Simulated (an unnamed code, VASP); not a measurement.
# CdTe: VASP beside the unnamed code

Aim: how closely do two programs agree when they are given the same cell, functional and k mesh?

Method: plane waves, with VASP 6.6.1 beside it; relaxation of cell and atoms at r2SCAN with rVV10, in the unnamed code.

### Step 1. Starting point

The structure is cubic, space group F-43m (No. 216). Conventional cell: a = 6.544 Å, b = 6.544 Å, c = 6.544 Å, α = 90.00°, β = 90.00°, γ = 90.00°. Nearest to Te lie 4 Cd at 2.83 Å. Nearest to Cd lie 4 Te at 2.83 Å. Farther neighbours and most contacts between anions are not listed.

### Step 2. The unnamed code: relaxation of cell and atoms, r2SCAN with rVV10

The unnamed code runs on its default PAW (the set named soft_2) files.

The relaxed volume is the usual yardstick between codes: its relative difference is about their pressure difference at one cell divided by the bulk modulus.

input.yaml

```yaml
crystal:
  lattice:
    - [0.0, 3.2720812943, 3.2720812943]
    - [3.2720812943, 0.0, 3.2720812943]
    - [3.2720812943, 3.2720812943, 0.0]
  atoms:
    - { symbol: Te, position: [0.75, 0.75, 0.75] }
    - { symbol: Cd, position: [0.0, 0.0, 0.0] }
hamiltonian:
  xc: r2scan
  pseudopotentials: { kind: paw }
  dispersion: rvv10
kpoints:
  mp_grid: { grid: [6, 6, 6] }
scf:
  occupations: { method: gaussian, width: 0.03 }
relax:
  f_tol: 0.01
  max_steps: 60
  cell: { stress_tol: 0.05 }
output:
  forces: true
  stress: true
  write_density: true
  write_potential: true
  elf: true
  volumetric_format: npy
```

The run is started by

```console
> dft run input.yaml --threads 4 --pin off --max-ram 9216MiB --backend cpu --events-out ev --progress --plain --runs-dir out
```

Numbers of over 12 decimals in the logs are rounded to 6 here.

Log:

```text
Engine: dft, x86_64-unknown-linux-gnu
Pseudopotentials: kind: paw
Pseudopotential: Te, paw, valence charge 16, recommended cutoff 500 eV (meta_gga), Te.paw
Pseudopotential: Cd, paw, valence charge 20, recommended cutoff 500 eV (meta_gga), Cd.paw
Functional definition: r2SCAN+rVV10
  parameter k0 = 0.174
  parameter k1 = 0.065
  parameter a1 = 4.9479
  exchange = r2scan_x(k0 = k0, k1 = k1, a1 = a1)
  correlation = r2scan_c + rvv10(11.95, 0.0093)
Crystal: 2 atoms, lattice volume = 70.065 Å³
Basis set: ecut = 500 eV, 1807 PW (Γ), exchange–correlation on 160×160×160 points (64 copies of the dense FFT grid, shifted against one another)
Bands: 22, of which v1, the nominal top of the filled ones, is band 18 counted from 1 (17 counted from 0)
Symmetry: 24 space group operations
Space group: F-43m (ITA 216), of the structure as read, at distance tolerance 4.1e-5 Å
k-points: 16 of 216 (time reversal used)
Non-local potential: Te, projectors of the file, l = 0: 2, l = 1: 2, l = 2: 2, l = 3: 2
Non-local potential: Cd, projectors of the file, l = 0: 3, l = 1: 2, l = 2: 2, l = 3: 1
PAW form: soft (Blöchl's): semilocal exchange-correlation on the pseudo side does not see the compensation charge
rVV10 density: all electrons in the spheres
PAW frozen core: Te, regenerated for the run's functional (the file was generated under x = pbe(κ = 0.804, μ = 0.219515), c = pbe(β = 0.066725))
PAW frozen core: Cd, regenerated for the run's functional (the file was generated under x = pbe(κ = 0.804, μ = 0.219515), c = pbe(β = 0.066725))
PAW one-centre angular grid: Te, 590 points (default); XC on 160 Gauss nodes
PAW one-centre angular grid: Cd, 590 points (default); XC on 160 Gauss nodes
Initial density: superposition of atomic densities (neutral atoms: chi_scale 0, normalization atom), corrected by the library's trained network
Initial wavefunctions: pseudopotential atomic-orbital guess
Functional: x = r2scan, c = r2scan + rvv10(b = 11.95, C = 0.0093); τ floored in thin density (d = 2e-4 eV/Å³)
SCF iter   1: F=—  HF=-15260.192463 eV  |F-HF|=—  |Δ(HF+E_count)|=         —  Δρ=4.33e-3  dr2=9.75e-3  dr2_τ=1.10e-2  ethr=1.77e-3  ⟨swp⟩=6.2  Hψ=1669  notcnv=0
preconditioner: auto → none  [insulator: Δε(μ)=1.085 eV  Ē_g=11.881 eV  σ=0.030 eV  W_gap=1.00  n_scr=14 (ndim 8)  ℏωp=18.8 eV  f_vac=0.200  D(μ)=0.00/eV (n_scr^D=0)  ε∞_Penn≈3.5]
SCF iter   2: F=—  HF=-15260.197641 eV  |F-HF|=—  |Δ(HF+E_count)|=   5.18e-3  Δρ=2.18e-3  dr2=1.59e-3  dr2_τ=2.84e-4  ethr=2.71e-5  ⟨swp⟩=2.6  Hψ=733  notcnv=0
SCF iter   3: F=—  HF=-15260.198263 eV  |F-HF|=—  |Δ(HF+E_count)|=   6.22e-4  Δρ=9.52e-4  dr2=3.24e-4  dr2_τ=4.15e-5  ethr=4.42e-6  ⟨swp⟩=2.0  Hψ=525  notcnv=0
SCF iter   4: F=—  HF=-15260.198425 eV  |F-HF|=—  |Δ(HF+E_count)|=   1.62e-4  Δρ=1.86e-4  dr2=1.48e-5  dr2_τ=1.70e-6  ethr=9.00e-7  ⟨swp⟩=2.0  Hψ=640  notcnv=0
SCF iter   5: F=—  HF=-15260.198396 eV  |F-HF|=—  |Δ(HF+E_count)|=   2.95e-5  Δρ=3.57e-5  dr2=4.60e-7  dr2_τ=4.42e-8  ethr=4.11e-8  ⟨swp⟩=2.1  Hψ=616  notcnv=0
SCF iter   6: F=-15260.198396 eV  HF=-15260.198396 eV  |F-HF|=5.90e-9  |Δ(HF+E_count)|=   2.79e-7  Δρ=6.46e-6  dr2=1.04e-8  dr2_τ=8.74e-10  ethr=2.78e-10  ⟨swp⟩=9.6  Hψ=2227  notcnv=0
SCF 1 converged in 6 iterations: F = -15260.198396 eV  dr2 = 1.04e-8
  greatest PAW one-centre occupation: 1.001 electrons in one spin orbital (limit 2), on the Cd atom at site 1 (counted from 0), in its partial waves of l = 1
relax step   1: F+E_penalty+E_count = -15260.19839617 eV  Δ(F+E_penalty+E_count) = +0.000e0 eV  max|allowed force component| = 8.095e-17 eV/Å  Δτ_max = 0.0000 Å  P = -0.498 GPa  Ω = 70.065 Å³  (6 SCF iters, dr2 threshold 1.00e-7 eV, accepted)
[...]
relax step   2: F+E_penalty+E_count = -15260.19965253 eV  Δ(F+E_penalty+E_count) = -1.256e-3 eV  max|allowed force component| = 1.301e-17 eV/Å  Δτ_max = 0.0000 Å  P = +0.260 GPa  Ω = 68.821 Å³  energy of the carried Pulay correction = +2.831e-4 eV  (6 SCF iters, dr2 threshold 2.00e-7 eV, accepted)
[...]
relax step   3: F+E_penalty+E_count = -15260.19988886 eV  Δ(F+E_penalty+E_count) = -2.363e-4 eV  max|allowed force component| = 2.168e-17 eV/Å  Δτ_max = 0.0000 Å  P = -0.005 GPa  Ω = 69.243 Å³  energy of the carried Pulay correction = +1.867e-4 eV  (4 SCF iters, dr2 threshold 1.69e-7 eV, accepted)
[...]
relax step   4: F+E_penalty+E_count = -15260.19970782 eV  Δ(F+E_penalty+E_count) = +1.810e-4 eV  max|allowed force component| = 8.384e-18 eV/Å  Δτ_max = 0.0000 Å  P = -0.008 GPa  Ω = 69.243 Å³  stress off target by 7.89e-3 GPa  SCF on the basis re-selected at this cell (its energy is not comparable with the rows above)  (5 SCF iters)
basis re-selected at this cell: Δ(F+E_penalty+E_count) = +1.810e-4 eV, ΔP = -0.003 GPa vs the last step (what re-selecting the basis moved, of the pressure what is left beyond the Pulay correction that the steps carried, after the strain that the cell walked since its last selection, with what the two solves' SCF thresholds leave and, on support functions, any second-order correction that the steps lacked; it is no m [...]
SCF converged after 5 iterations
Free energy (F): -15260.199708 eV
Harris-Foulkes:  -15260.199708 eV  (|F-HF|=7.28e-12)
Internal energy: -15260.199708 eV  (E = F + TS)
E sigma→0 (E₀):  -15260.199708 eV
Fermi energy:    7.539470 eV
--- Per-component energies (eV) ---
  E_band       = -834.858755
  E_kinetic    = 685.349261
  E_local      = -5457.681956  (includes V_loc(G=0)·N_el)
  E_nonlocal   = -275.789020
  E_hartree    = 2749.425055
  E_xc         = -279.415536
  E_vxc        = -356.538969  (∫ρ·V_xc dr)
  E_paw        = -8792.862403  (= ΣΔE_a)
  E_vpaw       = -953.263057  (= ΣTr[D̂ρ^β])
  E_aug_tail   = 0.000022  (compensation charges beyond the density's cutoff)
  E_vtau       = 24.214828  (kinetic-family band-sum trace: ∫τ·v_τ [+ j·A + Jᵃ·Aᵃ] dr)
  E_ewald      = -3888.945216
  E_core_change = -0.279915  (= ΣΔE_core)
  E_smearing   = -0.000000  (= −TS)
  E_closure    = -0.000000  (closes the sum)
  Σ components = -15260.199708   (vs F -15260.199708, Δ=0.00e0)
--- Forces (eV/Å), atoms counted from 1 ---
  atom   1  Te     0.00000000    -0.00000000    -0.00000000
  atom   2  Cd     0.00000000    -0.00000000     0.00000000
  max |Σ_I F_I| component: 3.30e-17 eV/Å
--- Stress (GPa, compression-positive) ---
       -0.007889      -0.000000      -0.000000
       -0.000000      -0.007889       0.000000
       -0.000000       0.000000      -0.007889
  P = ⅓ Tr σ = -0.0079 GPa (-0.079 kbar)
--- Band table (eV; the first three rows and the last of 16) ---
  k-point 0: bands = [... 14 lower, -1.3061, 6.9492, 6.9492, 6.9492, 8.1289, 11.9895, 11.9895, 11.9895]
  k-point 1: bands = [... 14 lower, -1.3071, 5.2835, 6.7268, 6.7268, 9.1678, 12.0263, 12.3275, 12.3275]
  k-point 2: bands = [... 14 lower, -1.1949, 3.4020, 6.3500, 6.3500, 9.2523, 12.5855, 12.5855, 13.5041]
  k-point 15: bands = [... 14 lower, -0.7376, 2.7831, 4.7348, 4.8424, 10.9822, 10.9849, 14.0746, 14.3173]
--- Relaxed structure (3 steps of the walk, 3 accepted, 1 SCFs on fresh bases) ---
  F+E_penalty+E_count = -15260.19970782 eV   max|allowed force component| = 8.384e-18 eV/Å   (the final SCF, on the basis selected at the relaxed cell)
  cell:  # Å, volume = 69.2427 Å³
    - [0, 3.259228, 3.259228]
    - [3.259228, 0, 3.259228]
    - [3.259228, 3.259228, 0]
  atoms:
    - { symbol: Te, position: [0.75, 0.75, 0.75] }
    - { symbol: Cd, position: [0, 0, 0] }
```

It took 8.8 s on 4 threads of AMD EPYC 9R14 (Zen 4), shared host; peak memory 0.74 GiB; 29 s of CPU time.

[end of part 1 of 2]

[Lines on the potential files, build, host, timing and source positions are cut from VASP's logs without a mark.]

[Logs are printed without paths, hosts, clocks, repeated set-up lines and the standing remarks that a program may print on its own settings, such as how far it seeks lower states.]

[Hosts, paths, dates, database ids (printed as entryN), source tags and the programs' standing remarks are cut or masked in the printed files.]
